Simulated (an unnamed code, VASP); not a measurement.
**Ti33O64 (start site: Ti_i (6-fold void)) in two plane-wave programs**

Wanted: the spread between two codes on one cell, functional and k mesh. The structure shown is the end of the unnamed-code relaxation below.

Calculated with the unnamed code; plane waves, with VASP 6.6.1 beside it; r2SCAN.

**1. The structure**

The cell holds 97 atoms: 33 Ti and 64 O. Cell: a = 9.092 Å, b = 11.028 Å, c = 9.789 Å, α = 90.0°, β = 90.0°, γ = 90.0°. It derives from TiO2 (TiO2 (Pbcn)). Nearest the centre at fractional (0.000, 0.309, 0.375): Ti33 at 0.09 Å, O68 at 1.92 Å, O35 at 1.92 Å, O37 at 1.97 Å, O74 at 1.98 Å, O70 at 1.99 Å, O41 at 1.99 Å, Ti1 at 2.60 Å. The cell carries charge +2.

**2. The unnamed code: relaxation, r2SCAN**

The unnamed code runs on its PAW soft_1 files.

This run makes the geometry at which the two programs are then compared.

Contents of input.yaml:

```yaml
crystal:
  lattice:
    - [4.54609151, 0.0, 0.0]
    - [0.0, 5.51384227, 0.0]
    - [0.0, 0.0, 4.89463554]
  atoms:
    - { symbol: Ti, position: [0.5, 0.67581718, 0.75] }
    - { symbol: Ti, position: [0.0, 0.82418282, 0.25] }
    - { symbol: Ti, position: [0.5, 0.32418282, 0.25] }
    - { symbol: Ti, position: [0.0, 0.17581718, 0.75] }
    - { symbol: O, position: [0.72887119, 0.61816223, 0.08083418] }
    - { symbol: O, position: [0.22887119, 0.88183777, 0.91916582] }
    - { symbol: O, position: [0.77112881, 0.88183777, 0.58083418] }
    - { symbol: O, position: [0.27112881, 0.61816223, 0.41916582] }
    - { symbol: O, position: [0.72887119, 0.38183777, 0.58083418] }
    - { symbol: O, position: [0.22887119, 0.11816223, 0.41916582] }
    - { symbol: O, position: [0.77112881, 0.11816223, 0.08083418] }
    - { symbol: O, position: [0.27112881, 0.38183777, 0.91916582] }
  supercell: [2, 2, 2]
  defects: [{ interstitial: { symbol: Ti, position: [0.0, 0.308589, 0.375] } }]
total_charge: 2
basis:
  ecutwfc: 500
  xc_grid: 2
hamiltonian:
  xc: r2scan
  pseudopotentials: { kind: paw, paw: { folder: soft_1 } }
kpoints:
  mp_grid: { grid: [1, 1, 1], shift: [0.25, 0.25, 0.25] }
magnetization:
  spin_polarized: true
  initial_magnetization: 2
  spin_locking: { lock_magnetization: hard }
scf:
  occupations: { method: fixed }
  max_iter: 100
output:
  forces: true
  charged_corrections: { epsilon: [8.12, 6.56, 7.66], static_epsilon: [96.87, 32.6, 88.34] }
relax:
  f_tol: 0.02
  max_steps: 80
  random_displacement: { amplitude: 0.05, seed: 7651 }
checkpoint:
  write: "../qp2_M2.relax.run"
  compress: false
  write_wavefunctions: true
  write_every: 100000
```

The run is started by

```console
$ dft run input.yaml --threads 32 --pin off --max-ram 56524MiB --backend cuda --events-out ev --progress --plain --runs-dir out --max-vram 78GiB
```

The log of the run:

```text
Warning: This run holds its total moment fixed (magnetization.spin_locking.lock_magnetization: hard) and mixes its density by anderson or broyden (scf.mixing.algorithm, typed or taken by auto). Slabs  [...]
Engine: dft, aarch64-unknown-linux-gnu
[...]
Pseudopotential: Ti, paw, valence charge 12, recommended cutoff 500 eV (meta_gga), soft_1/Ti.paw
Pseudopotential: O, paw, valence charge 6, recommended cutoff 500 eV (meta_gga), soft_1/O.paw
Functional definition: r2SCAN
[...]
Crystal: 97 atoms, lattice volume = 981.528 Å³
Basis set: ecut = 500 eV, 24899 PW (Γ), exchange–correlation on 144×162×144 points (8 copies of the dense FFT grid, shifted against one another)
Bands: 487, of which v1, the nominal top of the filled ones, is band 389 counted from 1 (388 counted from 0)
[...]
spin=Collinear: Resta preconditioning applied to the charge; magnetization (m = ρ↑ − ρ↓) channel mixes plain (no charge-response kernel on spin).
SCF iter   2: F=—  HF=-119203.475590 eV  |F-HF|=—  |Δ(HF+E_count)|=    8.65e0  Δρ=3.19e-2 (↑2.91e-2 ↓3.19e-2)  dr2=3.27e1  dr2_τ=1.10e0  dr2_m=6.68e-1  M=2.000 μB ∫|m|=2.605 μB  β_m=1.20  ethr=3.10e-3 [...]
[...]
SCF iter  14: F=-119205.362815 eV  HF=-119205.362814 eV  |F-HF|=1.05e-6  |Δ(HF+E_count)|=   5.78e-6  Δρ=1.30e-5 (↑1.30e-5 ↓1.29e-5)  dr2=3.47e-6  dr2_τ=9.03e-8  dr2_m=2.24e-8  M=2.000 μB ∫|m|=2.181 μB [...]
SCF 1 converged in 14 iterations: F = -119205.362815 eV  dr2 = 3.47e-6
[...]
relax step   1: F+E_penalty+E_count = -119205.36281512 eV  Δ(F+E_penalty+E_count) = +0.000e0 eV  max|allowed force component| = 8.446e0 eV/Å  Δτ_max = 0.0000 Å  (14 SCF iters, dr2 threshold 1.00e-5 eV [...]
[...]
relax step   7: F+E_penalty+E_count = -119210.87926905 eV  Δ(F+E_penalty+E_count) = -4.564e-4 eV  max|allowed force component| = 1.144e-2 eV/Å  Δτ_max = 0.0044 Å  (9 SCF iters, accepted)
[...]
SCF converged after 2 iterations
[...]
```

The job ended after 13 s (1 × NVIDIA GB200 (shared by up to 2 runs) with 32 threads of Arm Neoverse V2, shared host; peak memory 2.8 GiB).

**3. VASP: single point, r2SCAN**

The same cell, functional and mesh now go to VASP, with its own data sets.

Lines of VASP's logs that name or quote its potential files are left out.

Contents of INCAR:

```
SYSTEM = Ti33O64
PREC = Accurate
ENCUT = 580
EDIFF = 1E-06
NELM = 200
ISMEAR = 0
SIGMA = 0.01
LREAL = Auto
ALGO = Normal
METAGGA = R2SCAN
LASPH = .TRUE.
NELECT = 778
NBANDS = 456
ISPIN = 2
MAGMOM = 0.08 0.1 0.01 0.31 0.01 0.1 0.04 0.01 0.02 0.01 0.01 0.02 0 0 0.01 0.01 0.08 0.01 0.04 0.01 0.01 0.01 0.01 0 0.02 0 0.01 0.01 0 0 0 0 0.39 -0 0 -0 0 0 -0.01 -0 -0 0 0 0 -0.01 0 -0 -0 0 -0 0 -0 -0 -0 -0 -0 -0 -0 -0 -0 -0 -0 0 -0 -0 -0 -0 0 0 -0 -0 -0 0 0 0 0 -0 0 -0 -0.01 0 -0 -0 0 -0 -0 -0 0 0 -0 -0 -0 -0 -0 0 -0 -0
LMAXMIX = 4
LORBIT = 11
LWAVE = .FALSE.
LCHARG = .FALSE.
ISIF = 2
ISYM = 0
NUPDOWN = 2
GGA_COMPAT = .FALSE.
LMIXTAU = .TRUE.
NCORE = 2
```

Contents of POSCAR:

```
Ti33O64
1.0
    9.0921830200      0.0000000000      0.0000000000
    0.0000000000     11.0276845400      0.0000000000
    0.0000000000      0.0000000000      9.7892710800
Ti O
33 64
Direct
    0.2840200000      0.3362000000      0.3787800000
    0.9974300000      0.4200700000      0.1148200000
    0.2489700000      0.1610600000      0.1244400000
    0.9998530000      0.0600100000      0.3756000000
[... 1 atom line left out ...]
    0.0021000000      0.4200600000      0.6364000000
    0.2500800000      0.1594800000      0.6283500000
[... 4 atom lines left out ...]
    0.9996490000      0.5899500000      0.3756400000
[... 4 atom lines left out ...]
    0.7152900000      0.3361500000      0.3724200000
[... 1 atom line left out ...]
    0.7494800000      0.1595000000      0.1228700000
[... 3 atom lines left out ...]
    0.7503700000      0.1609600000      0.6267400000
[... 9 atom lines left out ...]
    0.9997250000      0.3002600000      0.3757100000
    0.3613300000      0.3101000000      0.0419100000
    0.1155900000      0.4345300000      0.4578800000
    0.3904300000      0.4470400000      0.2872500000
    0.1325100000      0.3122300000      0.2164500000
    0.3669700000      0.1924200000      0.2918700000
    0.1161300000      0.0572400000      0.2092100000
[... 1 atom line left out ...]
    0.1357700000      0.1894500000      0.4616900000
    0.3715400000      0.3083300000      0.5459800000
    0.1152600000      0.4431000000      0.9571300000
[... 1 atom line left out ...]
    0.1359400000      0.3083800000      0.7099900000
[... 1 atom line left out ...]
    0.1135700000      0.0574400000      0.7112700000
[... 1 atom line left out ...]
    0.1342600000      0.1925000000      0.9621000000
[... 1 atom line left out ...]
    0.1160100000      0.9344000000      0.4647600000
[... 3 atom lines left out ...]
    0.1132100000      0.5592100000      0.2101600000
[... 1 atom line left out ...]
    0.1356600000      0.6894200000      0.4603200000
[... 5 atom lines left out ...]
    0.1140900000      0.5599900000      0.7107900000
    0.3827400000      0.5593400000      0.5396500000
[... 1 atom line left out ...]
    0.8635800000      0.3083200000      0.0411800000
    0.6090200000      0.4470300000      0.4639000000
    0.8838500000      0.4344700000      0.2934300000
    0.6279000000      0.3082700000      0.2052200000
    0.8637300000      0.1894500000      0.2896300000
[... 1 atom line left out ...]
    0.8860400000      0.0574900000      0.0401400000
    0.6324200000      0.1922700000      0.4595000000
    0.8667800000      0.3122600000      0.5347300000
[... 1 atom line left out ...]
    0.8841300000      0.4432100000      0.7942200000
    0.6381000000      0.3101200000      0.7093200000
    0.8650100000      0.1925100000      0.7892300000
[... 1 atom line left out ...]
    0.8835000000      0.0572500000      0.5420100000
[... 3 atom lines left out ...]
    0.8835900000      0.9344800000      0.2863800000
[... 1 atom line left out ...]
    0.8639000000      0.6895300000      0.2909500000
    0.6167900000      0.5594300000      0.2114500000
    0.8854900000      0.5600600000      0.0405400000
[... 7 atom lines left out ...]
    0.8863500000      0.5593400000      0.5412100000
    0.6351400000      0.6934100000      0.9604400000
```

Contents of KPOINTS:

```
Points of the shifted mesh
1
Reciprocal
 0.2500000000  0.2500000000  0.2500000000 1
```

PAW data sets: Ti_sv and O (PBE family, release 64).

The run is started by

```console
$ mpirun -np 8 vasp_std
```

The log of the run:

```text
[banner, memory and clock lines left out]
running    8 mpi-ranks, on    1 nodes
[...]
|                                                                             |
|               ----> ADVICE to this user running VASP <----                  |
|                                                                             |
|     You enforced a specific xc type in the INCAR file but a different       |
|     [... a line on the potential file left out ...]
|     I HOPE YOU KNOW WHAT YOU ARE DOING!                                     |
|                                                                             |

 LDA part: xc-table for (None), standard interpolation
 POSCAR, INCAR and KPOINTS ok, starting setup
[...]
entering main loop
       N       E                     dE             d eps       ncg     rms          rms(c)
DAV:   1     0.145092221883E+05    0.14509E+05   -0.40168E+05  1824   0.227E+03
DAV:   2     0.204990009730E+04   -0.12459E+05   -0.12008E+05  1824   0.722E+02
DAV:   3    -0.124249905978E+04   -0.32924E+04   -0.31670E+04  2216   0.311E+02
DAV:   4    -0.162195669384E+04   -0.37946E+03   -0.37783E+03  2544   0.111E+02
DAV:   5    -0.165559323378E+04   -0.33637E+02   -0.33608E+02  2904   0.273E+01BRMIX: very serious problems
 the old and the new charge density differ
 old charge density:   780.00000 new  778.00001
    0.134E+02
DAV:   6    -0.126410192572E+04    0.39149E+03   -0.13663E+03  2504   0.107E+02    0.497E+01
DAV:   7    -0.118282542893E+04    0.81276E+02   -0.12865E+02  2168   0.219E+01    0.231E+01
DAV:   8    -0.123396134252E+04   -0.51136E+02   -0.17918E+01  2248   0.112E+01    0.934E+00
DAV:   9    -0.113307061244E+04    0.10089E+03   -0.24733E+01  1960   0.119E+01    0.716E+00
[...]
DAV:  20    -0.114590141971E+04   -0.10069E-05   -0.29167E-06  1448   0.462E-03    0.337E-03
DAV:  21    -0.114590142089E+04   -0.11853E-05   -0.13773E-06  1144   0.297E-03    0.136E-03
DAV:  22    -0.114590142054E+04    0.34831E-06   -0.65102E-07  1152   0.216E-03
   1 F= -.11459014E+04 E0= -.11459014E+04  d E =-.636995E-42  mag=     2.0000
```

Parts of OUTCAR (step 3):

```text
  FREE ENERGIE OF THE ION-ELECTRON SYSTEM (eV)
  ---------------------------------------------------
  free  energy   TOTEN  =     -1145.9014205444 eV

  energy  without entropy=    -1145.9014205444  energy(sigma->0) =    -1145.90142054

 magnetization (x)
# of ion       s       p       d       tot
------------------------------------------
    1        0.001   0.001   0.118   0.121
    2        0.002   0.001   0.129   0.132
    3        0.000  -0.000   0.008   0.008
    4        0.004   0.005   0.409   0.419
    5        0.000   0.000   0.007   0.007
    6        0.002   0.001   0.134   0.137
    7        0.001   0.001   0.053   0.055
    8        0.000   0.000   0.010   0.011
    9        0.000   0.000   0.026   0.027
   10        0.000   0.000   0.007   0.007
   11        0.000   0.000   0.007   0.007
   12        0.001   0.001   0.025   0.026
   13        0.000   0.000   0.002   0.002
[...]
--------------------------------------------------
tot          0.023  -0.035   1.772   1.761
```

The magnetic state follows from one typed start and may not be the lowest. The cell is charged against a uniform background.

The run ends at a pressure of 0.52 GPa, with forces up to 0.14 eV/Å.

**4. Comparison**

Known differences besides the potentials themselves: VASP starts from the moments at which the unnamed code ended; VASP keeps PBE cores, the unnamed code makes them for the functional; fixed occupations in the unnamed code, narrow Gaussian smearing in VASP; the cutoff is 500 eV in the unnamed code and 580 eV in VASP (PREC = Accurate, projectors in real space); site moments are counted in spheres of each program's own size; in our runs with r2SCAN, forces from VASP's data set Ti_sv part from the unnamed code's all-electron ones, so neither program is the reference here. Total energies have different zeros and are not compared.

Compared:

```
                             quantity  unnamed  VASP  difference
total moment, fixed by the input (μB)    2.00  2.00        0.00
                  moment on Ti33 (μB)    0.39  0.55       -0.15
                   moment on Ti4 (μB)    0.31  0.42       -0.10
                   moment on Ti6 (μB)    0.10  0.14       -0.04
                   moment on Ti2 (μB)    0.10  0.13       -0.04
                   moment on Ti1 (μB)    0.08  0.12       -0.04
                  moment on Ti17 (μB)    0.08  0.12       -0.04
                  moment on Ti19 (μB)    0.04  0.06       -0.02
                   moment on Ti7 (μB)    0.04  0.06       -0.02
```

Forces on 7 of the 97 atoms, those with the largest forces and the largest differences (eV/Å; atoms numbered as in POSCAR):

```
atom        unnamed x, y, z           VASP x, y, z
 Ti3   0.001, -0.006, 0.002    0.010, 0.126, 0.030
Ti10   -0.003, 0.002, 0.000   -0.001, 0.112, 0.034
Ti12   0.011, 0.001, -0.002  0.011, -0.119, -0.002
Ti17   0.005, 0.001, -0.002   0.109, -0.055, 0.003
Ti19    0.004, 0.002, 0.000   -0.001, 0.117, 0.022
Ti23    0.003, 0.002, 0.002  -0.002, 0.133, -0.028
Ti32  0.003, -0.002, -0.004  0.001, -0.118, -0.006
```

The forces differ by 48 meV/Å r.m.s., where the r.m.s. force is 0.003 eV/Å in the unnamed code and 0.048 eV/Å in VASP: the atoms lie near their places of rest in the unnamed code, so a percentage would say little (all taken over all components). The cell carries a charge of +2 e against a uniform background, so its pressure also hangs on how the neutralising background is counted, and in a defect's cell a gap may be the spacing between its levels.

**5. Results**

```
r.m.s. force difference (single point, r2SCAN) : 48 meV/Å
```

In words: The r.m.s. force difference is 48 meV/Å (single point, r2SCAN), beyond the 12 meV/Å picked in this series as the mark of a large difference. What causes the difference of the single point, r2SCAN pair stays open here. How closely two codes agree says nothing of how well the functional describes the real material.

[Lines on the potential files, build, host, timing and source positions are cut from VASP's logs without a mark.]

[Logs are printed without paths, hosts, clocks, repeated set-up lines and the standing remarks that a program may print on its own settings, such as how far it seeks lower states.]

[Hosts, paths, dates, database ids (printed as entryN), source tags and the programs' standing remarks are cut or masked in the printed files.]

[VASP runs that did not converge can be left out without a line of their own.]
